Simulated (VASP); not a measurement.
# ZrPRu (P-62m) in VASP: a series of runs

ZrPRu is run at these levels: PBEsol; tasks: single point.

All numbers are computed with VASP 6.6.1; they aren't measurements. Logs are shortened: lines on timing, memory, paths and dates and some standing lists are left out, and cuts for length are marked.

### 1 The cell of the first run

It takes space group P-62m (No. 189, hexagonal). Conventional cell: a = 6.408 Å, b = 6.408 Å, c = 3.775 Å, α = 90.00°, β = 90.00°, γ = 120.00°. Zr (site symmetry m2m) has 5 P at 2.67 to 2.70 Å and 6 Ru at 2.88 to 2.99 Å and 4 Zr at 3.34 Å within 3.5 Å. Within 3.3 Å of P (site symmetry -6) lie 3 Ru at 2.47 Å and 6 Zr at 2.70 Å. Within 3.2 Å of P (site symmetry -62m) lie 6 Ru at 2.45 Å and 3 Zr at 2.67 Å. Ru (site symmetry m2m) has 4 P at 2.45 to 2.47 Å and 2 Ru at 2.71 Å and 6 Zr at 2.88 to 2.99 Å within 3.2 Å.

### 2 Single point, PBEsol

Contents of INCAR:

```
PREC = Accurate
ENCUT = 520
EDIFF = 1E-6
ISMEAR = 0
SIGMA = 0.1
LREAL = F
LASPH = T
NELM = 60
ALGO = Normal
ISIF = 2
LWAVE = F
LCHARG = F
GGA = PS
NBANDS = 56
```

Contents of KPOINTS:

```
Automatic mesh
0
Gamma
  6 6 10
```

Contents of POSCAR:

```
ZrPRu
1.0
    6.4075267968      0.0000000000      0.0000000000
   -3.2037633984      5.5490809815      0.0000000000
    0.0000000000      0.0000000000      3.7751937554
Zr P Ru
3 3 3
Direct
    0.4159186291      0.4159186291      0.0000000000
    0.5840813709      0.0000000000      0.0000000000
    0.0000000000      0.5840813709      0.0000000000
    0.6666666667      0.3333333333      0.5000000000
    0.3333333333      0.6666666667      0.5000000000
    0.0000000000      0.0000000000      0.0000000000
    0.7558067318      0.7558067318      0.5000000000
    0.2441932682      0.0000000000      0.5000000000
    0.0000000000      0.2441932682      0.5000000000
```

Potentials or basis: VASP PAW PBE potentials, release 64 (Zr_sv, P, Ru_pv).

The run is started by

```
$ cat potpaw_PBE.64/Zr_sv/POTCAR potpaw_PBE.64/P/POTCAR potpaw_PBE.64/Ru_pv/POTCAR > POTCAR
$ mpirun -np 1 vasp_std > vasp.out
```

OUTCAR:

```text
PREC = Accurate
   ENCUT = 520
   EDIFF = 1E-6
   ISMEAR = 0
   LREAL = F
   LASPH = T
   NELM = 60
   ISIF = 2
   GGA = PS

 ion  position               nearest neighbor table
   1  0.416  0.416  0.000-   6 2.67   4 2.70   4 2.70   5 2.70   5 2.70   7 2.88   7 2.88   9 2.99
                             9 2.99   8 2.99   8 2.99   3 3.34   3 3.34   2 3.34   2 3.34
   2  0.584  0.000  0.000-   6 2.67   4 2.70   4 2.70   5 2.70   5 2.70   8 2.88   8 2.88   9 2.99
                             7 2.99   7 2.99   9 2.99   1 3.34   3 3.34   1 3.34   3 3.34
   3  0.000  0.584  0.000-   6 2.67   5 2.70   5 2.70   4 2.70   4 2.70   9 2.88   9 2.88   7 2.99
                             7 2.99   8 2.99   8 2.99   1 3.34   1 3.34   2 3.34   2 3.34
   4  0.667  0.333  0.500-   9 2.47   8 2.47   7 2.47   2 2.70   2 2.70   3 2.70   3 2.70   1 2.70
                             1 2.70
   5  0.333  0.667  0.500-   8 2.47   9 2.47   7 2.47   3 2.70   3 2.70   2 2.70   2 2.70   1 2.70
                             1 2.70
   6  0.000  0.000  0.000-   8 2.45   8 2.45   9 2.45   7 2.45   7 2.45   9 2.45   2 2.67   1 2.67
                             3 2.67
   7  0.756  0.756  0.500-   6 2.45   6 2.45   5 2.47   4 2.47   8 2.71   9 2.71   1 2.88   1 2.88
                             3 2.99   3 2.99   2 2.99   2 2.99
   8  0.244  0.000  0.500-   6 2.45   6 2.45   5 2.47   4 2.47   9 2.71   7 2.71   2 2.88   2 2.88
                             1 2.99   3 2.99   3 2.99   1 2.99
   9  0.000  0.244  0.500-   6 2.45   6 2.45   4 2.47   5 2.47   8 2.71   7 2.71   3 2.88   3 2.88
                             1 2.99   1 2.99   2 2.99   2 2.99

  LATTYP: Found a hexagonal cell.
 ALAT       =     6.4075267968
 C/A-ratio  =     0.5891811108

  Lattice vectors:

 A1 = (   6.4075267968,   0.0000000000,   0.0000000000)
 A2 = (  -3.2037633984,   5.5490809815,   0.0000000000)
 A3 = (   0.0000000000,   0.0000000000,   3.7751937554)

Analysis of symmetry for initial positions (statically):
=====================================================================
 Subroutine PRICEL returns:
 Original cell was already a primitive cell.

 Routine SETGRP: Setting up the symmetry group for a
 hexagonal supercell.

 Subroutine GETGRP returns: Found 12 space group operations
 (whereof 12 operations were pure point group operations)
 out of a pool of 24 trial point group operations.

The static configuration has the point symmetry D_3h.

Analysis of symmetry for dynamics (positions and initial velocities):
=====================================================================
 Subroutine PRICEL returns:
 Original cell was already a primitive cell.

 Routine SETGRP: Setting up the symmetry group for a
 hexagonal supercell.

 Subroutine GETGRP returns: Found 12 space group operations
 (whereof 12 operations were pure point group operations)
 out of a pool of 24 trial point group operations.

The dynamic configuration has the point symmetry D_3h.

 Subroutine INISYM returns: Found 12 space group operations
 (whereof 12 operations are pure point group operations),
 and found     1 'primitive' translations

----------------------------------------------------------------------------------------

                                     Primitive cell

  volume of cell :     134.2304

  direct lattice vectors                    reciprocal lattice vectors
     6.407526797  0.000000000  0.000000000     0.156066456  0.090105010  0.000000000
    -3.203763398  5.549080982  0.000000000     0.000000000  0.180210021  0.000000000
     0.000000000  0.000000000  3.775193755     0.000000000  0.000000000  0.264887067

  length of vectors
     6.407526797  6.407526797  3.775193755     0.180210021  0.180210021  0.264887067

  position of ions in fractional coordinates (direct lattice)
     0.415918629  0.415918629  0.000000000
     0.584081371  0.000000000  0.000000000
     1.000000000  0.584081371  0.000000000
     0.666666667  0.333333333  0.500000000
     0.333333333  0.666666667  0.500000000
     0.000000000  0.000000000  0.000000000
     0.755806732  0.755806732  0.500000000
     0.244193268  0.000000000  0.500000000
     1.000000000  0.244193268  0.500000000

  ion indices of the primitive-cell ions
   primitive index   ion index
                 1           1
                 2           2
                 3           3
                 4           4
                 5           5
                 6           6
                 7           7
                 8           8
                 9           9

----------------------------------------------------------------------------------------

 KPOINTS: Automatic mesh

Automatic generation of k-mesh.
 Grid dimensions read from file:
 generate k-points for:    6    6   10

 Generating k-lattice:

  Cartesian coordinates                     Fractional coordinates (reciprocal lattice)
     0.026011076  0.015017502  0.000000000     0.166666667  0.000000000  0.000000000
     0.000000000  0.030035003  0.000000000     0.000000000  0.166666667  0.000000000
     0.000000000  0.000000000  0.026488707     0.000000000  0.000000000  0.100000000

  Length of vectors
     0.030035003  0.030035003  0.026488707

  Shift w.r.t. Gamma in fractional coordinates (k-lattice)
     0.000000000  0.000000000  0.000000000

 Subroutine IBZKPT returns following result:
 ===========================================

 Found     42 irreducible k-points:

 Following reciprocal coordinates:
            Coordinates               Weight
  0.000000  0.000000  0.000000      1.000000
  0.166667 -0.000000  0.000000      6.000000
  0.333333 -0.000000  0.000000      6.000000
  0.500000  0.000000  0.000000      3.000000
  0.166667  0.166667  0.000000      6.000000
  0.333333  0.166667  0.000000     12.000000
[... 16 lines left out ...]
  0.166667 -0.000000  0.300000     12.000000
  0.333333 -0.000000  0.300000     12.000000
 [... further k-points ...]
   k-points           NKPTS =     42   k-points in BZ     NKDIM =     42   number of bands    NBANDS=     56
   number of dos      NEDOS =    301   number of ions     NIONS =      9
   total plane-waves  NPLWV =  64512
   dimension x,y,z NGX =    48 NGY =   48 NGZ =   28
   dimension x,y,z NGXF=    96 NGYF=   96 NGZF=   56
   ions per type =               3   3   3
   NGX,Y,Z   is equivalent  to a cutoff of  12.45, 12.45, 12.33 a.u.
   NGXF,Y,Z  is equivalent  to a cutoff of  24.91, 24.91, 24.66 a.u.
 SYSTEM =  unknown system
   PREC   = accura    normal or accurate (medium, high low for compatibility)
   ISTART =      0    job   : 0-new  1-cont  2-samecut
   ICHARG =      2    charge: 1-file 2-atom 10-const
   ISPIN  =      1    spin polarized calculation?
   LNONCOLLINEAR =      F non collinear calculations
   LSORBIT =      F    spin-orbit coupling
   LASPH  =      T    aspherical Exc in radial PAW
   ENCUT  =  520.0 eV  38.22 Ry    6.18 a.u.  11.91 11.91  7.02*2*pi/ulx,y,z
   NELM   =     60;   NELMIN=  2; NELMDL= -5     # of ELM steps
   EDIFF  = 0.1E-05   stopping-criterion for ELM
   LREAL  =      F    real-space projection
   EDIFFG = 0.1E-04   stopping-criterion for IOM
   NSW    =      0    number of steps for IOM
   IBRION =     -1    ionic relax: 0-MD 1-quasi-New 2-CG
   NFREE  =      0    steps in history (QN), initial steepest desc. (CG)
   ISIF   =      2    stress and relaxation
   ISYM   =      2    0-nonsym 1-usesym 2-fastsym
   POTIM  = 0.5000    time-step for ionic-motion
   TEBEG  =    0.0;   TEEND  =   0.0 temperature during run
   PSTRESS=    0.0 pullay stress
   NELECT =      93.0000    total number of electrons
   NUPDOWN=      -1.0000    fix difference up-down
   EMIN   =  10.00;   EMAX   =-10.00  energy-range for DOS
   EFERMI =   0.00;   METHOD = LEGACY
   ISMEAR =     0;   SIGMA  =   0.10  broadening in eV -4-tet -1-fermi 0-gaus
   EFERMI_NEDOS =   21; number of points for ismear=-14 and -15
   IALGO  =     38    algorithm
   IMIX   =      4    mixing-type and parameters
     AMIX     =   0.40;   BMIX     =  1.00
     AMIX_MAG =   1.60;   BMIX_MAG =  1.00
  volume/ion in A,a.u.               =      14.91       100.65
  Fermi-wavevector in a.u.,A,eV,Ry     =   1.448613  2.737481 28.551530  2.098478
  Thomas-Fermi vector in A             =   2.566433
   LORBIT       =      0    0 simple, 1 ext, 2 COOP (PROOUT), +10 PAW based schemes
   GGA     = PS    functional components
   LHFCALC =     F    Hartree Fock is set to
   AEXX    =    0.0000 exact exchange contribution
   IVDW    =     0    specifies the selected vdW correction
   LEPSILON=     F    determine dielectric tensor
   LRPA    =     F    only Hartree local field effects (RPA)
 non-spin polarized calculation
 Gauss-broadening in eV      SIGMA  =   0.10
  energy-cutoff  :      520.00
  volume of cell :      134.23
 maximum number of plane-waves:      3651
 NGX is ok and might be reduce to    48
   NGX = 23   NGY = 23   NGZ = 15

 number of electron      93.0000011 magnetization

 Free energy of the ion-electron system (eV)
  ---------------------------------------------------
  ext. energy  EPLUGINS =         0.00000000
  ---------------------------------------------------
  free energy    TOTEN  =       -85.81161015 eV

  energy without entropy =      -85.77356022  energy(sigma->0) =      -85.79258518

 E-fermi :  12.0551     XC(G=0): -12.8147

 val. band max:       12.0518491963   @ k =   0.5000   0.0000   0.3000
 cond. band min:      12.0565225000   @ k =   0.5000   0.0000   0.0000
 fundamental gap:      0.0046733036
 Fermi energy:        12.0551295272

 k-point     1 :       0.0000    0.0000    0.0000
  band No.  band energies     occupation
      1     -36.7373      2.00000
      2     -36.6910      2.00000
      3     -36.6910      2.00000
      4     -30.9394      2.00000
      5     -30.6961      2.00000
      6     -30.6961      2.00000
[... 48 lines left out ...]
     55      14.8484      0.00000
     56      14.8484      0.00000

 k-point     2 :       0.1667   -0.0000    0.0000
  band No.  band energies     occupation
      1     -36.7347      2.00000
      2     -36.6938      2.00000
      3     -36.6909      2.00000
      4     -30.9388      2.00000
      5     -30.6969      2.00000
      6     -30.6967      2.00000
[... 48 lines left out ...]
     55      14.6689      0.00000
     56      14.8911      0.00000

 k-point     3 :       0.3333   -0.0000    0.0000
  band No.  band energies     occupation
      1     -36.7279      2.00000
      2     -36.7009      2.00000
      3     -36.6906      2.00000
      4     -30.9376      2.00000
      5     -30.6985      2.00000
      6     -30.6979      2.00000
[... 1172 lines left out ...]
 k-point    23 :       0.1667   -0.0000    0.3000
  band No.  band energies     occupation
      1     -36.7311      2.00000
      2     -36.6882      2.00000
      3     -36.6854      2.00000
      4     -30.9376      2.00000
      5     -30.6989      2.00000
      6     -30.6984      2.00000
[... 48 lines left out ...]
     55      14.3444      0.00000
     56      14.7877      0.00000

 k-point    24 :       0.3333   -0.0000    0.3000
  band No.  band energies     occupation
      1     -36.7236      2.00000
      2     -36.6956      2.00000
      3     -36.6855      2.00000
      4     -30.9368      2.00000
      5     -30.6994      2.00000
      6     -30.6979      2.00000
[... 48 lines left out ...]
     55      14.9811      0.00000
     56      15.4336      0.00000

 [... further k-points ...]

------------------------ aborting loop because EDIFF is reached ----------------------------------------

  FORCE on cell =-STRESS in cart. coord.  units (eV):
  Direction    XX          YY          ZZ          XY          YZ          ZX
  --------------------------------------------------------------------------------------
  -------------------------------------------------------------------------------------
  Total        0.1282960      0.1282960      0.1134155      0.0000000      0.0000000      0.0000000
  in kB        1.5313448      1.5313448      1.3537311      0.0000000      0.0000000      0.0000000
  external PRESSURE =       1.4721403 kB  Pullay stress =       0.0000000 kB

 VOLUME and BASIS-vectors are now :
 -----------------------------------------------------------------------------
  energy-cutoff  :      520.00
  volume of cell :      134.23
      direct lattice vectors                 reciprocal lattice vectors
     6.407526797  0.000000000  0.000000000     0.156066456  0.090105010  0.000000000
    -3.203763398  5.549080982  0.000000000     0.000000000  0.180210021  0.000000000
     0.000000000  0.000000000  3.775193755     0.000000000  0.000000000  0.264887067

 POSITION                                       TOTAL-FORCE (eV/Angst)
 -----------------------------------------------------------------------------------
      1.33250      2.30797      0.00000        -0.000975     -0.001689     -0.000000
      3.74252      0.00000      0.00000         0.001951     -0.000000     -0.000000
     -1.87126      3.24111      0.00000        -0.000975      0.001689     -0.000000
      3.20376      1.84969      1.88760         0.000000     -0.000000     -0.000000
     -0.00000      3.69939      1.88760         0.000000     -0.000000     -0.000000
      0.00000      0.00000      0.00000         0.000000     -0.000000     -0.000000
      2.42143      4.19403      1.88760         0.000657      0.001138      0.000000
      1.56467      0.00000      1.88760        -0.001314     -0.000000      0.000000
     -0.78234      1.35505      1.88760         0.000657     -0.001138     -0.000000
 -----------------------------------------------------------------------------------
    total drift:                               -0.000000     -0.000000      0.000000

  FREE ENERGIE OF THE ION-ELECTRON SYSTEM (eV)
  ---------------------------------------------------
  free  energy   TOTEN  =       -85.8116101477 eV

  energy  without entropy=      -85.7735602156  energy(sigma->0) =      -85.79258518
```

Run time: 9.2 min. Hardware: 1 thread of Intel Xeon 8259CL, shared host; peak memory 0.42 GiB.

Results:

| Quantity | Value |
| --- | --- |
| Free energy | -85.8116 eV |
| Pressure | 0.1 GPa |
| Band gap on the k mesh | zero (an odd number of electrons rules out a gap without spin polarisation) |

Caveat: the PAW data sets were made with another functional, which shifts forces and pressure a little.

### 3 Single point, PBEsol (15.36 Å³/atom)

This run uses another cell than the first one, of 15.36 Å³/atom.

Contents of INCAR:

```
  ALGO = Normal
  EDIFF = 1E-7
  ENCUT = 520
  GGA = PS
  ISIF = 2
  ISMEAR = 0
  LASPH = True
  LCHARG = True
  LELF = True
  LREAL = False
  LVHAR = True
  LWAVE = False
  NBANDS = 56
  NELM = 80
  PREC = Accurate
  SIGMA = 0.1
```

Contents of KPOINTS:

```
k-points
0
Gamma
  6 6 10
```

Contents of POSCAR:

```
ZrPRu
1.0
    6.4704172712      0.0000000000      0.0000000000
   -3.2352086356      5.6035457299      0.0000000000
    0.0000000000      0.0000000000      3.8132278414
Zr P Ru
3 3 3
Direct
    0.4155107218      0.4155107218      0.0000000000
    0.5844892782      0.0000000000      0.0000000000
    0.0000000000      0.5844892782      0.0000000000
    0.6666666667      0.3333333333      0.5000000000
    0.3333333333      0.6666666667      0.5000000000
    0.0000000000      0.0000000000      0.0000000000
    0.7561848270      0.7561848270      0.5000000000
    0.2438151730      0.0000000000      0.5000000000
    0.0000000000      0.2438151730      0.5000000000
```

Potentials or basis: VASP PAW PBE potentials, release 64 (Zr_sv, P, Ru_pv).

The run is started by

```
$ cat potpaw_PBE.64/Zr_sv/POTCAR potpaw_PBE.64/P/POTCAR potpaw_PBE.64/Ru_pv/POTCAR > POTCAR
$ mpirun -np 1 vasp_std > vasp.out
```

Wall time 9.9 min (1 thread of Intel Xeon 8259CL, shared host); peak memory 0.42 GiB.

It converged, with:

* Free energy: -85.7357 eV
* Pressure: -6.2 GPa
* Largest force: 0.006 eV/Å
* Band gap on the k mesh: zero (an odd number of electrons rules out a gap without spin polarisation)

Forces in eV/Å, atoms in the order of the input:
```
Zr   0.000  0.000  0.000
Zr   0.000  0.000  0.000
Zr   0.000  0.000  0.000
P    0.000  0.000  0.000
P    0.000  0.000  0.000
P    0.000  0.000  0.000
Ru   0.003  0.005  0.000
Ru  -0.006  0.000  0.000
Ru   0.003 -0.005  0.000
```

Levels at points of the mesh, in eV from the Fermi level:
```csv
k point,band 45,band 46,band 47,band 48,band 49,band 50
"(0.00, 0.00, 0.00)",-0.11,-0.11,0.04,0.47,0.81,0.81
"(0.50, 0.00, 0.00)",-0.52,-0.49,-0.11,0.00,1.02,1.03
"(0.00, 0.00, 0.50)",-1.14,-0.71,-0.71,0.60,1.25,1.25
"(0.50, 0.00, 0.50)",-1.35,-1.01,-0.94,0.58,1.12,1.87
```

Caveat: the cell stands under tension; the PAW data sets were made with another functional, which shifts forces and pressure a little.

### 4 Single point, PBEsol (15.81 Å³/atom)

This run uses another cell than the first one, of 15.81 Å³/atom.

Contents of INCAR:

```
  PREC = Accurate
  ENCUT = 520
  EDIFF = 1E-6
  ISMEAR = 0
  SIGMA = 0.1
  LREAL = False
  LASPH = True
  NELM = 80
  ALGO = Normal
  ISIF = 2
  LWAVE = False
  LCHARG = False
  GGA = PS
  NBANDS = 56
```

Contents of KPOINTS:

```
regular mesh
0
Gamma
  6 6 10
```

Contents of POSCAR:

```
ZrPRu
1.0
    6.5326234874      0.0000000000      0.0000000000
   -3.2663117437      5.6574178934      0.0000000000
    0.0000000000      0.0000000000      3.8499112443
Zr P Ru
3 3 3
Direct
    0.4150492674      0.4150492674      0.0000000000
    0.5849507326      0.0000000000      0.0000000000
    0.0000000000      0.5849507326      0.0000000000
    0.6666666667      0.3333333333      0.5000000000
    0.3333333333      0.6666666667      0.5000000000
    0.0000000000      0.0000000000      0.0000000000
    0.7566321363      0.7566321363      0.5000000000
    0.2433678637      0.0000000000      0.5000000000
    0.0000000000      0.2433678637      0.5000000000
```

The run is started by

```
$ cat potpaw_PBE.64/Zr_sv/POTCAR potpaw_PBE.64/P/POTCAR potpaw_PBE.64/Ru_pv/POTCAR > POTCAR
$ mpirun -np 1 vasp_std > vasp.out
```

Run time: 11 min. Hardware: 1 thread of Intel Xeon 8259CL, shared host; peak memory 0.44 GiB.

It converged, with:

- Free energy: -85.5126 eV
- Pressure: -11.6 GPa
- Largest force: 0.006 eV/Å
- Band gap on the k mesh: zero (an odd number of electrons rules out a gap without spin polarisation)

Forces in eV/Å, atoms in the order of the input:
```
Zr   0.001  0.001  0.000
Zr  -0.001  0.000  0.000
Zr   0.001 -0.001  0.000
P    0.000  0.000  0.000
P    0.000  0.000  0.000
P    0.000  0.000  0.000
Ru   0.003  0.005  0.000
Ru  -0.006  0.000  0.000
Ru   0.003 -0.005  0.000
```

Levels at points of the mesh, in eV from the Fermi level:
```csv
k point,band 43,band 44,band 45,band 46,band 47,band 48,band 49,band 50,band 51,band 52
"(0.00, 0.00, 0.00)",-1.88,-0.45,-0.11,-0.11,0.02,0.43,0.79,0.79,0.96,1.40
"(0.50, 0.00, 0.00)",-1.29,-1.12,-0.49,-0.47,-0.11,-0.01,0.98,1.01,1.44,1.62
"(0.00, 0.00, 0.50)",-1.32,-1.32,-1.11,-0.69,-0.69,0.57,1.22,1.22,1.31,1.31
"(0.50, 0.00, 0.50)",-1.47,-1.47,-1.30,-0.98,-0.91,0.56,1.08,1.81,1.90,2.08
```

Caveat: the cell stands under tension; the PAW data sets were made with another functional, which shifts forces and pressure a little.

### 5 Overview

```csv
cell,gap on the mesh (eV),pressure (GPa),largest force (eV/Å)
"a = 6.408, b = 6.408, c = 3.775 Å, angles 90.0, 90.0, 120.0°, 9 atoms, atomic positions A",none,0.1,-
"a = 6.470, b = 6.470, c = 3.813 Å, angles 90.0, 90.0, 120.0°, 9 atoms, atomic positions B",none,-6.2,0.01
"a = 6.533, b = 6.533, c = 3.850 Å, angles 90.0, 90.0, 120.0°, 9 atoms, atomic positions C",none,-11.6,0.01
```

Alike in all rows: task single point; level PBEsol; potentials or basis VASP PAW PBE potentials, release 64 (Zr_sv, P, Ru_pv); no spin polarisation; k mesh 6 × 6 × 10; cutoff (eV) 520; smearing gaussian 0.1 eV.

Caveats: the PAW data sets were made with another functional, which shifts forces and pressure a little; the cell stands under tension (at least some runs).

Absolute energies hang on the potentials; compare differences alone.
